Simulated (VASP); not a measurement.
# NaMg4H8O8 (a cell with a defect) in VASP: a series of runs

Runs on NaMg4H8O8 (a cell with a defect). Level: PBE. Tasks: single point.

Program: VASP 6.6.1. These are calculated values, not measurements. Logs are shortened: lines on timing, memory, paths and dates and some standing lists are left out, and cuts for length are marked.

### 1 The crystal as given

The cell holds a defect, 21 atoms: a = 5.515 Å, b = 6.340 Å, c = 4.890 Å, α = 90.00°, β = 85.05°, γ = 90.00°.

### 2 Single point, PBE

The input, INCAR:

```
PREC     = Accurate       # precision mode
ENCUT    = 520            # plane-wave cutoff, eV
EDIFF    = 1E-6           # SCF threshold, eV
ISMEAR   = -1             # smearing method
SIGMA    = 0.05           # smearing width, eV
LREAL    = Auto         
LASPH    = True           # aspherical terms in the spheres
NELM     = 100            # most SCF steps
ALGO     = Normal         # electronic algorithm
ISIF     = 2              # what is computed and relaxed
LWAVE    = False          # write WAVECAR
LCHARG   = False          # write CHGCAR
GGA      = PE             # functional
NBANDS   = 52             # bands
NELECT   = 70.0
```

The input, KPOINTS:

```
Automatic mesh
0
Gamma
  2 2 2
```

The input, POSCAR:

```
NaMg4H8O8
1.0
   -5.5153700000      0.0000000000      0.0000000000
    0.0000000000     -6.3404680000      0.0000000000
   -0.4219570000      0.0000000000      4.8720830000
Mg H O Na
4 8 8 1
Direct
    0.0136940042      0.4635576819     -0.0099411467
    0.4991519407      0.2318400300      0.0483993992
    0.0001678759      0.9893607959      0.0329322537
    0.4841070985      0.7372807619      0.0162674127
    0.2097694715      0.1913205007      0.6083393407
    0.8644200278      0.2592443792      0.4338335052
    0.6596532468      1.0544915030      0.6386143079
    0.3140277356      0.9567602782      0.4455777536
    0.2813693189      0.7024477560      0.6137389141
    0.7231190589      0.5925867880      0.2871545475
    0.6104605769      0.4170822555      0.6175746477
    0.2703300639      0.4530957741      0.4337691493
    0.1914968274      0.2190439700      0.8038372057
    0.8236498523      0.2337685218      0.2474300279
    0.6774683650      0.9955686353      0.8194745815
    0.3054237063      0.9776987029      0.2504625015
    0.1980714349      0.7241444154      0.7953322711
    0.8069480454      0.7033148482      0.1760694351
    0.6719438596      0.4729271983      0.7832334721
    0.3163487295      0.4816217221      0.2415436249
    0.8823339601      0.7576135817      0.5797775954
```

Potentials or basis: VASP PAW PBE potentials, release 64 (Mg, H, O, Na_pv).

The run is started by

```sh
$ cat potpaw_PBE.64/Mg/POTCAR potpaw_PBE.64/H/POTCAR potpaw_PBE.64/O/POTCAR potpaw_PBE.64/Na_pv/POTCAR > POTCAR
$ mpirun -np 1 vasp_std > vasp.out
```

OUTCAR:

```text
PREC = Accurate
   ENCUT = 520
   EDIFF = 1E-6
   ISMEAR = -1
   LREAL = Auto
   LASPH = True
   NELM = 100
   ISIF = 2
   GGA = PE
   NELECT = 70.0

 ion  position               nearest neighbor table
   1  0.014  0.464  0.990-  13 2.01  18 2.06  17 2.12  14 2.14  20 2.16  19 2.22  10 2.22  21 2.88
                             3 3.01   2 3.09   4 3.13   2 3.19   3 3.34   4 3.39
   2  0.499  0.232  0.048-  20 2.06  15 2.07  14 2.11  16 2.13  13 2.16  19 2.17   1 3.09   4 3.14
                             3 3.16   3 3.16   1 3.19   4 3.21
   3  0.000  0.989  0.033-  14 2.07  16 2.07  13 2.07  15 2.14  18 2.19  17 2.27  21 2.78   1 3.01
                            21 3.07   4 3.11   2 3.16   2 3.16   4 3.27   1 3.34
   4  0.484  0.737  0.016-  17 1.99  18 2.02  16 2.10  20 2.13  15 2.14  10 2.15  19 2.23  21 2.93
                             3 3.11   1 3.13   2 3.14   2 3.21   3 3.27   1 3.39
   5  0.210  0.191  0.608-  13 0.97
   6  0.864  0.259  0.434-  14 0.97
   7  0.660  0.054  0.639-  15 0.97
   8  0.314  0.957  0.446-  16 0.97
   9  0.281  0.702  0.614-  17 0.97
  10  0.723  0.593  0.287-  18 0.98   4 2.15   1 2.22
  11  0.610  0.417  0.618-  19 0.97
  12  0.270  0.453  0.434-  20 0.97
  13  0.191  0.219  0.804-   5 0.97   1 2.01   3 2.07   2 2.16
  14  0.824  0.234  0.247-   6 0.97   3 2.07   2 2.11   1 2.14
  15  0.677  0.996  0.819-   7 0.97   2 2.07   4 2.14   3 2.14  21 2.17
  16  0.305  0.978  0.250-   8 0.97   3 2.07   4 2.10   2 2.13
  17  0.198  0.724  0.795-   9 0.97   4 1.99   1 2.12  21 2.12   3 2.27
  18  0.807  0.703  0.176-  10 0.98   4 2.02   1 2.06  21 2.08   3 2.19
  19  0.672  0.473  0.783-  11 0.97   2 2.17   1 2.22   4 2.23  21 2.32
  20  0.316  0.482  0.242-  12 0.97   2 2.06   4 2.13   1 2.16
  21  0.882  0.758  0.580-  18 2.08  17 2.12  15 2.17  19 2.32   3 2.78   1 2.88   4 2.93   3 3.07

  LATTYP: Found a simple monoclinic cell.
 ALAT       =     4.8903211008
 B/A-ratio  =     1.2965340863
 C/A-ratio  =     1.1278134679
 COS(beta)  =    -0.0862841092

  Lattice vectors:

 A1 = (  -0.4219570000,   0.0000000000,   4.8720830000)
 A2 = (   0.0000000000,  -6.3404680000,   0.0000000000)
 A3 = (   5.5153700000,   0.0000000000,   0.0000000000)

Analysis of symmetry for initial positions (statically):
=====================================================================
 Subroutine PRICEL returns:
 Original cell was already a primitive cell.

 Routine SETGRP: Setting up the symmetry group for a
 simple monoclinic supercell.

 Subroutine GETGRP returns: Found  1 space group operations
 (whereof  1 operations were pure point group operations)
 out of a pool of  4 trial point group operations.

[... 143 lines left out ...]
   POTIM  = 0.5000    time-step for ionic-motion
   TEBEG  =    0.0;   TEEND  =   0.0 temperature during run
   PSTRESS=    0.0 pullay stress
   NELECT =      70.0000    total number of electrons
   NUPDOWN=      -1.0000    fix difference up-down
   EMIN   =  10.00;   EMAX   =-10.00  energy-range for DOS
   EFERMI =   0.00;   METHOD = LEGACY
   ISMEAR =    -1;   SIGMA  =   0.05  broadening in eV -4-tet -1-fermi 0-gaus
   EFERMI_NEDOS =   21; number of points for ismear=-14 and -15
   IALGO  =     38    algorithm
   IMIX   =      4    mixing-type and parameters
     AMIX     =   0.40;   BMIX     =  1.00
     AMIX_MAG =   1.60;   BMIX_MAG =  1.00
  volume/ion in A,a.u.               =       8.11        54.75
  Fermi-wavevector in a.u.,A,eV,Ry     =   1.217038  2.299867 20.152681  1.481180
  Thomas-Fermi vector in A             =   2.352371
   LORBIT       =      0    0 simple, 1 ext, 2 COOP (PROOUT), +10 PAW based schemes
   GGA     = PE    functional components
   LHFCALC =     F    Hartree Fock is set to
   AEXX    =    0.0000 exact exchange contribution
   IVDW    =     0    specifies the selected vdW correction
   LEPSILON=     F    determine dielectric tensor
   LRPA    =     F    only Hartree local field effects (RPA)
 non-spin polarized calculation
  energy-cutoff  :      520.00
  volume of cell :      170.38
 maximum number of plane-waves:      4616
 NGX is ok and might be reduce to    42
   NGX = 21   NGY = 23   NGZ = 19

 number of electron      70.0000004 magnetization

 Free energy of the ion-electron system (eV)
  ---------------------------------------------------
  ext. energy  EPLUGINS =         0.00000000
  ---------------------------------------------------
  free energy    TOTEN  =      -111.49539451 eV

  energy without entropy =     -111.49539451  energy(sigma->0) =     -111.49539451

 E-fermi :   1.7099     XC(G=0):  -9.6735

 val. band max:        0.4585584567   @ k =   0.0000   0.0000   0.0000
 cond. band min:       4.5767226646   @ k =   0.0000   0.0000   0.0000
 fundamental gap:      4.1181642079
 Fermi energy:         1.7099020927

 k-point     1 :       0.0000    0.0000    0.0000
  band No.  band energies     occupation
      1     -19.9747      2.00000
      2     -19.9053      2.00000
      3     -19.8423      2.00000
      4     -17.7146      2.00000
      5     -17.0496      2.00000
      6     -16.9888      2.00000
[... 389 lines left out ...]
     46      11.6748      0.00000
     47      11.8923      0.00000
 [bands above 47 left out]

------------------------ aborting loop because EDIFF is reached ----------------------------------------

  FORCE on cell =-STRESS in cart. coord.  units (eV):
  Direction    XX          YY          ZZ          XY          YZ          ZX
  --------------------------------------------------------------------------------------
  -------------------------------------------------------------------------------------
  Total       -2.2300564     -2.6261770      3.0314535     -1.5372903     -1.8595188     -1.7252142
  in kB      -20.9708379    -24.6958469     28.5069559    -14.4562561    -17.4864045    -16.2234406
  external PRESSURE =      -5.7199096 kB  Pullay stress =       0.0000000 kB

 VOLUME and BASIS-vectors are now :
 -----------------------------------------------------------------------------
  energy-cutoff  :      520.00
  volume of cell :      170.38
      direct lattice vectors                 reciprocal lattice vectors
    -5.515370000  0.000000000  0.000000000    -0.181311499  0.000000000 -0.015702864
     0.000000000 -6.340468000  0.000000000     0.000000000 -0.157717064  0.000000000
    -0.421957000  0.000000000  4.872083000     0.000000000  0.000000000  0.205251019

 POSITION                                       TOTAL-FORCE (eV/Angst)
 -----------------------------------------------------------------------------------
     -0.49329     -2.93917      4.82365        -0.005056     -0.000078      0.000362
     -2.77343     -1.46997      0.23581         0.001866      0.012080     -0.006484
     -0.01482     -6.27301      0.16045        -0.002290      0.010258     -0.005185
     -2.67689     -4.67471      0.07926         0.008451     -0.003550     -0.003768
     -1.41365     -1.21306      2.96388        -0.007617      0.019615     -0.112901
     -4.95066     -1.64373      2.11367        -0.034955     -0.021118      0.106658
[... 13 lines left out ...]
     -1.84670     -3.05371      1.17682        -0.026271     -0.020709     -0.128121
     -5.11104     -4.80362      2.82472         0.005696     -0.000137      0.014333
 -----------------------------------------------------------------------------------
    total drift:                                0.012507      0.000942     -0.005172

  FREE ENERGIE OF THE ION-ELECTRON SYSTEM (eV)
  ---------------------------------------------------
  free  energy   TOTEN  =      -111.4953945103 eV

  energy  without entropy=     -111.4953945103  energy(sigma->0) =     -111.49539451
```

OSZICAR:

```text
N       E                     dE             d eps       ncg     rms          rms(c)
DAV:   1     0.492511946191E+03    0.49251E+03   -0.34607E+04   848   0.130E+03
DAV:   2    -0.700825748373E+02   -0.56259E+03   -0.53302E+03   960   0.320E+02
DAV:   3    -0.123177459980E+03   -0.53095E+02   -0.52588E+02  1000   0.109E+02
DAV:   4    -0.124320973572E+03   -0.11435E+01   -0.11400E+01  1000   0.177E+01
DAV:   5    -0.124340715154E+03   -0.19742E-01   -0.19715E-01  1072   0.226E+00    0.213E+01
DAV:   6    -0.111538936630E+03    0.12802E+02   -0.41661E+01  1024   0.398E+01    0.714E+00
DAV:   7    -0.111575373976E+03   -0.36437E-01   -0.25387E+00  1008   0.689E+00    0.485E+00
DAV:   8    -0.111511662785E+03    0.63711E-01   -0.40536E-01  1012   0.392E+00    0.102E+00
DAV:   9    -0.111492210952E+03    0.19452E-01   -0.59582E-02  1152   0.143E+00    0.296E-01
DAV:  10    -0.111494466853E+03   -0.22559E-02   -0.13461E-02   948   0.548E-01    0.148E-01
DAV:  11    -0.111495228035E+03   -0.76118E-03   -0.12447E-03   944   0.213E-01    0.375E-02
DAV:  12    -0.111495379833E+03   -0.15180E-03   -0.20434E-04   988   0.867E-02    0.136E-02
DAV:  13    -0.111495392486E+03   -0.12653E-04   -0.47095E-05  1056   0.424E-02    0.107E-02
DAV:  14    -0.111495394387E+03   -0.19010E-05   -0.80116E-06   920   0.188E-02    0.374E-03
DAV:  15    -0.111495394510E+03   -0.12298E-06   -0.14948E-06   808   0.654E-03
   1 F= -.11149539E+03 E0= -.11149539E+03  d E =-.116865E-10
```

stdout:

```text
POSCAR found type information on POSCAR MgH O Na
 POSCAR found :  4 types and      21 ions
 scaLAPACK will be used
 LDA part: xc-table for (Slater+PW92), standard interpolation
 POSCAR, INCAR and KPOINTS ok, starting setup
 FFT: planning ... GRIDC
 FFT: planning ... GRID_SOFT
 FFT: planning ... GRID
 WAVECAR not read
 entering main loop
 the old and the new charge density differ
 old charge density:    71.00000 new   70.00000
    0.213E+01
```

Wall time 1.7 min (1 thread of Intel Xeon Platinum 8259CL at 2.50GHz (Skylake/Cascade Lake), shared host); peak memory 0.28 GiB.

Results:

```yaml
Free_energy: -111.4954 eV
Largest_force: 0.149 eV/Å
Band_gap_on_the_k_mesh: 4.12 eV, direct
```

Forces in eV/Å, atoms in the order of the input:
```
Mg  -0.005  0.000  0.000
Mg   0.002  0.012 -0.006
Mg  -0.002  0.010 -0.005
Mg   0.008 -0.004 -0.004
H   -0.008  0.020 -0.113
H   -0.035 -0.021  0.107
H    0.021 -0.047 -0.104
H   -0.018  0.018  0.117
H   -0.048  0.017 -0.103
H    0.050  0.090  0.070
H    0.055  0.049 -0.101
H    0.019  0.022  0.116
O    0.006 -0.029  0.118
O    0.039  0.016 -0.121
O   -0.009  0.030  0.128
O    0.018 -0.019 -0.123
O    0.021 -0.010  0.128
O   -0.044 -0.087 -0.113
O   -0.051 -0.047  0.124
O   -0.026 -0.021 -0.128
Na   0.006  0.000  0.014
```

Caveat: the k mesh is coarse (spacing up to 0.64 Å⁻¹), so the values aren't converged; the cell carries a net charge on a neutralising background, which shifts energy and pressure; the cell is charged against a uniform background, so pressure and absolute levels hang on convention. A hybrid or GW would open this gap; PBE tends to underestimate it.

(Continued in part 2 of 2.)
